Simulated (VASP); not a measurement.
# Mg2ZnP2 (P3m1) in VASP: further runs

Mg2ZnP2 is run at these levels: BLYP+D3(BJ), LDA, PBEsol; tasks: single point, relaxation of cell and atoms.

All numbers are computed with VASP 6.6.1; they aren't measurements. Logs are shortened: lines on timing, memory, paths and dates and some standing lists are left out, and cuts for length are marked.

## Step 1: The cell of the first run

The structure is trigonal, space group P3m1 (No. 156). The conventional cell has a = 3.955 Å, b = 3.955 Å, c = 6.421 Å, α = 90.00°, β = 90.00°, γ = 120.00°. Mg (site symmetry 3m) has 4 P at 2.45 to 2.54 Å and 3 Zn at 2.86 Å and 3 Mg at 3.26 Å within 3.3 Å. Mg (site symmetry 3m) has 6 P at 2.69 to 2.76 Å and 3 Mg at 3.26 Å and 3 Zn at 3.29 Å within 3.6 Å. Within 3.3 Å of Zn (site symmetry 3m) lie 4 P at 2.43 to 2.62 Å and 6 Mg at 2.86 to 3.29 Å. Within 3.2 Å of P (site symmetry 3m) lie 6 Mg at 2.45 to 2.69 Å and 1 Zn at 2.62 Å. Within 3.2 Å of P (site symmetry 3m) lie 3 Zn at 2.43 Å and 4 Mg at 2.54 to 2.76 Å.

## Step 2: Single point, BLYP+D3(BJ)

Contents of INCAR:

```
SYSTEM = Mg2ZnP2
PREC = Accurate ; ENCUT = 520
EDIFF = 1E-7 ; ISMEAR = 0
SIGMA = 0.01 ; LREAL = .False.
LASPH = .True. ; NELM = 100
ALGO = Normal ; ISIF = 2
LWAVE = .False. ; LCHARG = .False.
GGA = B5 ; ALDAX = 1.0
AGGAX = 1.0 ; AGGAC = 1.0
ALDAC = 0.0 ; IVDW = 12
VDW_S6 = 1.0 ; VDW_S8 = 2.6996
VDW_A1 = 0.4298 ; VDW_A2 = 4.2359
NBANDS = 21
```

Contents of KPOINTS:

```
Automatic mesh
0
Gamma
  6 6 4
  0 0 0
```

Contents of POSCAR:

```
Mg2ZnP2
1.0
    3.9549984160      0.0000000000      0.0000000000
   -1.9774992080      3.4251291002      0.0000000000
    0.0000000000      0.0000000000      6.4209106507
Mg Zn P
2 1 2
Direct
    0.3333333333      0.6666666667      0.6326878637
    0.0000000000      0.0000000000      0.9943790251
    0.6666666667      0.3333333333      0.3642792137
    0.6666666667      0.3333333333      0.7715788241
    0.3333333333      0.6666666667      0.2370750734
```

Potentials or basis: VASP PAW PBE potentials, release 64 (Mg, Zn, P).

Command:

```
$ cat potpaw_PBE.64/Mg/POTCAR potpaw_PBE.64/Zn/POTCAR potpaw_PBE.64/P/POTCAR > POTCAR
$ mpirun -np 1 vasp_std > vasp.out
```

OUTCAR:

```text
SYSTEM = Mg2ZnP2
   PREC = Accurate
   ENCUT = 520
   EDIFF = 1E-7
   ISMEAR = 0
   LREAL = .False.
   LASPH = .True.
   NELM = 100
   ISIF = 2
   GGA = B5
   IVDW = 12
 IVDW          = 12

 ion  position               nearest neighbor table
   1  0.333  0.667  0.633-   4 2.45   4 2.45   4 2.45   5 2.54   3 2.86   3 2.86   3 2.86   2 3.26
                             2 3.26   2 3.26
   2  0.000  0.000  0.994-   4 2.69   4 2.69   4 2.69   5 2.76   5 2.76   5 2.76   1 3.26   1 3.26
                             1 3.26   3 3.29   3 3.29   3 3.29
   3  0.667  0.333  0.364-   5 2.43   5 2.43   5 2.43   4 2.62   1 2.86   1 2.86   1 2.86   2 3.29
                             2 3.29   2 3.29
   4  0.667  0.333  0.772-   1 2.45   1 2.45   1 2.45   3 2.62   2 2.69   2 2.69   2 2.69
   5  0.333  0.667  0.237-   3 2.43   3 2.43   3 2.43   1 2.54   2 2.76   2 2.76   2 2.76

  LATTYP: Found a hexagonal cell.
 ALAT       =     3.9549984160
 C/A-ratio  =     1.6234925973

  Lattice vectors:

 A1 = (   3.9549984160,   0.0000000000,   0.0000000000)
 A2 = (  -1.9774992080,   3.4251291002,   0.0000000000)
 A3 = (   0.0000000000,   0.0000000000,   6.4209106507)

Analysis of symmetry for initial positions (statically):
=====================================================================
 Subroutine PRICEL returns:
 Original cell was already a primitive cell.

 Routine SETGRP: Setting up the symmetry group for a
 hexagonal supercell.

 Subroutine GETGRP returns: Found  6 space group operations
 (whereof  6 operations were pure point group operations)
 out of a pool of 24 trial point group operations.

The static configuration has the point symmetry C_3v.

Analysis of symmetry for dynamics (positions and initial velocities):
=====================================================================
 Subroutine PRICEL returns:
 Original cell was already a primitive cell.

 Routine SETGRP: Setting up the symmetry group for a
 hexagonal supercell.

 Subroutine GETGRP returns: Found  6 space group operations
 (whereof  6 operations were pure point group operations)
 out of a pool of 24 trial point group operations.

The dynamic configuration has the point symmetry C_3v.

 Subroutine INISYM returns: Found  6 space group operations
 (whereof  6 operations are pure point group operations),
 and found     1 'primitive' translations

----------------------------------------------------------------------------------------

                                     Primitive cell

  volume of cell :      86.9801

[... 96 lines left out ...]
   NSW    =      0    number of steps for IOM
   IBRION =     -1    ionic relax: 0-MD 1-quasi-New 2-CG
   NFREE  =      0    steps in history (QN), initial steepest desc. (CG)
   ISIF   =      2    stress and relaxation
   ISYM   =      2    0-nonsym 1-usesym 2-fastsym
   POTIM  = 0.5000    time-step for ionic-motion
   TEBEG  =    0.0;   TEEND  =   0.0 temperature during run
   PSTRESS=    0.0 pullay stress
   NELECT =      26.0000    total number of electrons
   NUPDOWN=      -1.0000    fix difference up-down
   EMIN   =  10.00;   EMAX   =-10.00  energy-range for DOS
   EFERMI =   0.00;   METHOD = LEGACY
   ISMEAR =     0;   SIGMA  =   0.01  broadening in eV -4-tet -1-fermi 0-gaus
   EFERMI_NEDOS =   21; number of points for ismear=-14 and -15
   IALGO  =     38    algorithm
   IMIX   =      4    mixing-type and parameters
     AMIX     =   0.40;   BMIX     =  1.00
     AMIX_MAG =   1.60;   BMIX_MAG =  1.00
  volume/ion in A,a.u.               =      17.40       117.39
  Fermi-wavevector in a.u.,A,eV,Ry     =   1.094610  2.068513 16.302100  1.198171
  Thomas-Fermi vector in A             =   2.230918
   LORBIT       =      0    0 simple, 1 ext, 2 COOP (PROOUT), +10 PAW based schemes
   GGA     = B5    functional components
   LHFCALC =     F    Hartree Fock is set to
   AEXX    =    0.0000 exact exchange contribution
   IVDW    =    12    specifies the selected vdW correction
   LEPSILON=     F    determine dielectric tensor
   LRPA    =     F    only Hartree local field effects (RPA)
 non-spin polarized calculation
 Gauss-broadening in eV      SIGMA  =   0.01
  energy-cutoff  :      520.00
  volume of cell :       86.98
 maximum number of plane-waves:      2382
 NGX is ok and might be reduce to    30
   NGX = 15   NGY = 15   NGZ = 23

 number of electron      25.9999997 magnetization

 Free energy of the ion-electron system (eV)
  ---------------------------------------------------
  ext. energy  EPLUGINS =         0.00000000
  ---------------------------------------------------
  free energy    TOTEN  =       -14.09915768 eV

  energy without entropy =      -14.09915768  energy(sigma->0) =      -14.09915768

 E-fermi :   5.0499     XC(G=0):  -9.3239

 val. band max:        4.9677107365   @ k =   0.0000   0.0000   0.0000
 cond. band min:       6.1548321108   @ k =   0.5000   0.0000   0.2500
 fundamental gap:      1.1871213742
 Fermi energy:         5.0499132959

 k-point     1 :       0.0000    0.0000    0.0000
  band No.  band energies     occupation
      1      -6.8291      2.00000
      2      -5.2895      2.00000
      3      -2.4670      2.00000
      4      -2.4670      2.00000
      5      -2.2498      2.00000
      6      -2.2498      2.00000
[... 565 lines left out ...]
     20      11.9745      0.00000
     21      12.2612      0.00000

------------------------ aborting loop because EDIFF is reached ----------------------------------------

 Edisp (eV)   -4.19120

 E8    (eV) :    -2.9943

  FORCE on cell =-STRESS in cart. coord.  units (eV):
  Direction    XX          YY          ZZ          XY          YZ          ZX
  --------------------------------------------------------------------------------------
  -------------------------------------------------------------------------------------
  Total       0.01860     0.01860    -0.02195    -0.00000     0.00000    -0.00000
  in kB       0.34263     0.34263    -0.40433    -0.00000     0.00000    -0.00000
  external pressure =        0.09 kB  Pullay stress =        0.00 kB

 VOLUME and BASIS-vectors are now :
 -----------------------------------------------------------------------------
  energy-cutoff  :      520.00
  volume of cell :       86.98
      direct lattice vectors                 reciprocal lattice vectors
     3.954998416  0.000000000  0.000000000     0.252844602  0.145979899  0.000000000
    -1.977499208  3.425129100  0.000000000     0.000000000  0.291959798  0.000000000
     0.000000000  0.000000000  6.420910651     0.000000000  0.000000000  0.155741149

 POSITION                                       TOTAL-FORCE (eV/Angst)
 -----------------------------------------------------------------------------------
     -0.00000      2.28342      4.06243         0.000000     -0.000000      0.009573
      0.00000      0.00000      6.38482         0.000000     -0.000000     -0.000452
      1.97750      1.14171      2.33900         0.000000      0.000000      0.010336
      1.97750      1.14171      4.95424        -0.000000     -0.000000     -0.003872
     -0.00000      2.28342      1.52224        -0.000000     -0.000000     -0.015585
 -----------------------------------------------------------------------------------
    total drift:                               -0.000000     -0.000000      0.000356

  FREE ENERGIE OF THE ION-ELECTRON SYSTEM (eV)
  ---------------------------------------------------
  free  energy   TOTEN  =       -18.2903572632 eV

  energy  without entropy=      -18.2903572632  energy(sigma->0) =      -18.29035726
```

OSZICAR:

```text
N       E                     dE             d eps       ncg     rms          rms(c)
DAV:   1     0.129822370806E+03    0.12982E+03   -0.11219E+04  1008   0.120E+03
DAV:   2    -0.382466312956E+01   -0.13365E+03   -0.12641E+03  1013   0.257E+02
DAV:   3    -0.153795195252E+02   -0.11555E+02   -0.11428E+02  1209   0.737E+01
DAV:   4    -0.156352443557E+02   -0.25572E+00   -0.25536E+00  1237   0.107E+01
DAV:   5    -0.156388008274E+02   -0.35565E-02   -0.35561E-02  1196   0.133E+00    0.641E+00
DAV:   6    -0.141512266243E+02    0.14876E+01   -0.33725E+00  1461   0.449E+01    0.476E+00
DAV:   7    -0.140904618093E+02    0.60765E-01   -0.17398E+00  1188   0.881E+00    0.250E+00
DAV:   8    -0.140963782264E+02   -0.59164E-02   -0.42181E-02  1217   0.172E+00    0.136E+00
DAV:   9    -0.140989792585E+02   -0.26010E-02   -0.10485E-02  1168   0.692E-01    0.265E-01
DAV:  10    -0.140989800514E+02   -0.79292E-06   -0.65144E-04  1176   0.139E-01    0.108E-01
DAV:  11    -0.140991341581E+02   -0.15411E-03   -0.15613E-04  1148   0.932E-02    0.293E-02
DAV:  12    -0.140991578790E+02   -0.23721E-04   -0.45296E-05  1128   0.523E-02    0.142E-02
DAV:  13    -0.140991575235E+02    0.35549E-06   -0.30639E-06  1291   0.955E-03    0.741E-03
DAV:  14    -0.140991576927E+02   -0.16924E-06   -0.86501E-07  1138   0.486E-03    0.246E-03
DAV:  15    -0.140991576773E+02    0.15432E-07   -0.12635E-07   954   0.245E-03
   1 F= -.18290357E+02 E0= -.18290357E+02  d E =-.176462E-33
```

stdout:

```text
POSCAR found type information on POSCAR MgZnP
 POSCAR found :  3 types and       5 ions
 scaLAPACK will be used
 -----------------------------------------------------------------------------
|                                                                             |
|                                                                             |
|     You enforced a specific xc type in the INCAR file but a different       |
|     I HOPE YOU KNOW WHAT YOU ARE DOING!                                     |
|                                                                             |
 -----------------------------------------------------------------------------

 LDA part: xc-table for (Slater(with rela. corr.)+VWN5), standard interpolation
 POSCAR, INCAR and KPOINTS ok, starting setup
 FFT: planning ... GRIDC
 FFT: planning ... GRID_SOFT
 FFT: planning ... GRID
 WAVECAR not read
 entering main loop
```

Run time: 37 s. Hardware: 1 thread of Intel Xeon 6975P-C (Granite Rapids), shared host; peak memory 0.23 GiB.

What came out:

```
Free energy                : -18.2904 eV
Pressure                   : 0.0 GPa
Largest force              : 0.016 eV/Å
Band gap on the k mesh     : 1.19 eV (least direct gap 1.58 eV)
Dispersion energy per atom : -0.838 eV
```

Forces on the atoms (eV/Å):
```
Mg   0.000  0.000  0.010
Mg   0.000  0.000  0.000
Zn   0.000  0.000  0.010
P    0.000  0.000 -0.004
P    0.000  0.000 -0.016
```

Caveat: the PAW data sets were made with another functional, which shifts forces and pressure a little. A k mesh can miss the band edges.

## Step 3: Single point, LDA

This run uses another cell than the first one, of 17.48 Å³/atom.

Contents of INCAR:

```
PREC = Accurate ; ENCUT = 520
EDIFF = 1E-6 ; ISMEAR = 0
SIGMA = 0.01 ; LREAL = False
LASPH = True ; NELM = 60
ALGO = Normal ; ISIF = 2
LWAVE = False ; LCHARG = False
NBANDS = 21
```

Contents of KPOINTS:

```
Automatic mesh
0
Gamma
  6 6 4
```

Contents of POSCAR:

```
Mg2ZnP2
1.0
    3.9610993774      0.0000000000      0.0000000000
   -1.9805496887      3.4304126877      0.0000000000
    0.0000000000      0.0000000000      6.4324383396
Mg Zn P
2 1 2
Direct
    0.3333333333      0.6666666667      0.6327825810
    0.0000000000      0.0000000000      0.9944036558
    0.6666666667      0.3333333333      0.3631750091
    0.6666666667      0.3333333333      0.7692650075
    0.3333333333      0.6666666667      0.2403737466
```

Potentials or basis: VASP PAW LDA potentials, release 64 (Mg, Zn, P).

Command:

```
$ cat potpaw_LDA.64/Mg/POTCAR potpaw_LDA.64/Zn/POTCAR potpaw_LDA.64/P/POTCAR > POTCAR
$ mpirun -np 1 vasp_std > vasp.out
```

OUTCAR:

```text
PREC = Accurate
   ENCUT = 520
   EDIFF = 1E-6
   ISMEAR = 0
   LREAL = False
   LASPH = True
   NELM = 60
   ISIF = 2

 ion  position               nearest neighbor table
   1  0.333  0.667  0.633-   4 2.45   4 2.45   4 2.45   5 2.52   3 2.87   3 2.87   3 2.87   2 3.26
                             2 3.26   2 3.26
   2  0.000  0.000  0.994-   4 2.71   4 2.71   4 2.71   5 2.78   5 2.78   5 2.78   1 3.26   1 3.26
                             1 3.26   3 3.29   3 3.29   3 3.29
   3  0.667  0.333  0.363-   5 2.42   5 2.42   5 2.42   4 2.61   1 2.87   1 2.87   1 2.87   2 3.29
                             2 3.29   2 3.29
   4  0.667  0.333  0.769-   1 2.45   1 2.45   1 2.45   3 2.61   2 2.71   2 2.71   2 2.71
   5  0.333  0.667  0.240-   3 2.42   3 2.42   3 2.42   1 2.52   2 2.78   2 2.78   2 2.78

  LATTYP: Found a hexagonal cell.
 ALAT       =     3.9610993774
 C/A-ratio  =     1.6239022874

  Lattice vectors:

 A1 = (   3.9610993774,   0.0000000000,   0.0000000000)
 A2 = (  -1.9805496887,   3.4304126877,   0.0000000000)
 A3 = (   0.0000000000,   0.0000000000,   6.4324383396)

Analysis of symmetry for initial positions (statically):
=====================================================================
[... 181 lines left out ...]
 cond. band min:       5.3825656286   @ k =   0.5000   0.0000   0.2500
 fundamental gap:      1.0183245476
 Fermi energy:         4.4703203876

 k-point     1 :       0.0000    0.0000    0.0000
  band No.  band energies     occupation
      1      -7.4623      2.00000
      2      -5.8763      2.00000
      3      -3.1241      2.00000
      4      -3.1241      2.00000
      5      -2.8958      2.00000
      6      -2.8958      2.00000
[... 565 lines left out ...]
     20      11.1940      0.00000
     21      11.4017      0.00000

------------------------ aborting loop because EDIFF is reached ----------------------------------------

  FORCE on cell =-STRESS in cart. coord.  units (eV):
  Direction    XX          YY          ZZ          XY          YZ          ZX
  --------------------------------------------------------------------------------------
  -------------------------------------------------------------------------------------
  Total       -0.1162012     -0.1162012     -0.1636986     -0.0000000      0.0000000      0.0000000
  in kB       -2.1300185     -2.1300185     -3.0006677     -0.0000000      0.0000000      0.0000000
  external PRESSURE =      -2.4202349 kB  Pullay stress =       0.0000000 kB

 VOLUME and BASIS-vectors are now :
 -----------------------------------------------------------------------------
  energy-cutoff  :      520.00
  volume of cell :       87.41
      direct lattice vectors                 reciprocal lattice vectors
     3.961099377  0.000000000  0.000000000     0.252455166  0.145755058  0.000000000
    -1.980549689  3.430412688  0.000000000     0.000000000  0.291510116  0.000000000
     0.000000000  0.000000000  6.432438340     0.000000000  0.000000000  0.155462042

 POSITION                                       TOTAL-FORCE (eV/Angst)
 -----------------------------------------------------------------------------------
     -0.00000      2.28694      4.07033         0.000000     -0.000000     -0.000593
      0.00000      0.00000      6.39644         0.000000     -0.000000     -0.002772
      1.98055      1.14347      2.33610         0.000000      0.000000      0.010849
      1.98055      1.14347      4.94825         0.000000     -0.000000      0.012729
     -0.00000      2.28694      1.54619        -0.000000     -0.000000     -0.020213
 -----------------------------------------------------------------------------------
    total drift:                               -0.000000     -0.000000      0.000814

  FREE ENERGIE OF THE ION-ELECTRON SYSTEM (eV)
  ---------------------------------------------------
  free  energy   TOTEN  =       -20.3542393637 eV

  energy  without entropy=      -20.3542393637  energy(sigma->0) =      -20.35423936
```

stdout:

```text
POSCAR found type information on POSCAR MgZnP
 POSCAR found :  3 types and       5 ions
 scaLAPACK will be used
 LDA part: xc-table for (Slater(with rela. corr.)+CA(PZ))
 , standard interpolation
 POSCAR, INCAR and KPOINTS ok, starting setup
 FFT: planning ... GRIDC
 FFT: planning ... GRID_SOFT
 FFT: planning ... GRID
 WAVECAR not read
 entering main loop
```

Wall time 15 s (1 thread of Intel Xeon 6975P-C (Granite Rapids), shared host); peak memory 0.19 GiB.

What came out:

- Free energy: -20.3542 eV
- Pressure: -0.2 GPa
- Largest force: 0.020 eV/Å
- Band gap on the k mesh: 1.02 eV (least direct gap 1.38 eV)

Forces in eV/Å, atoms in the order of the input:
```
Mg   0.000  0.000 -0.001
Mg   0.000  0.000 -0.003
Zn   0.000  0.000  0.011
P    0.000  0.000  0.013
P    0.000  0.000 -0.020
```

Stress tensor (GPa, compression positive):
```
-0.21  0.00  0.00
 0.00 -0.21  0.00
 0.00  0.00 -0.30
```

Levels at points of the mesh, in eV from the valence-band top:
| k point | band 9 | band 10 | band 11 | band 12 | band 13 | band 14 | band 15 | band 16 | band 17 | band 18 |
| --- | --- | --- | --- | --- | --- | --- | --- | --- | --- | --- |
| (0.00, 0.00, 0.00) | -1.08 | -1.08 | -0.12 | -0.12 | 0.00 | 1.38 | 2.42 | 3.97 | 3.97 | 4.53 |
| (0.50, 0.00, 0.00) | -4.35 | -3.74 | -2.52 | -2.28 | -1.01 | 1.05 | 2.62 | 2.97 | 4.05 | 5.69 |
| (0.00, 0.00, 0.50) | -2.92 | -0.79 | -0.79 | -0.45 | -0.45 | 2.04 | 2.98 | 3.71 | 3.71 | 4.64 |
| (0.50, 0.00, 0.50) | -5.09 | -2.03 | -1.98 | -1.75 | -1.53 | 1.08 | 1.79 | 2.42 | 3.11 | 5.91 |

(Continued in part 2 of 3.)
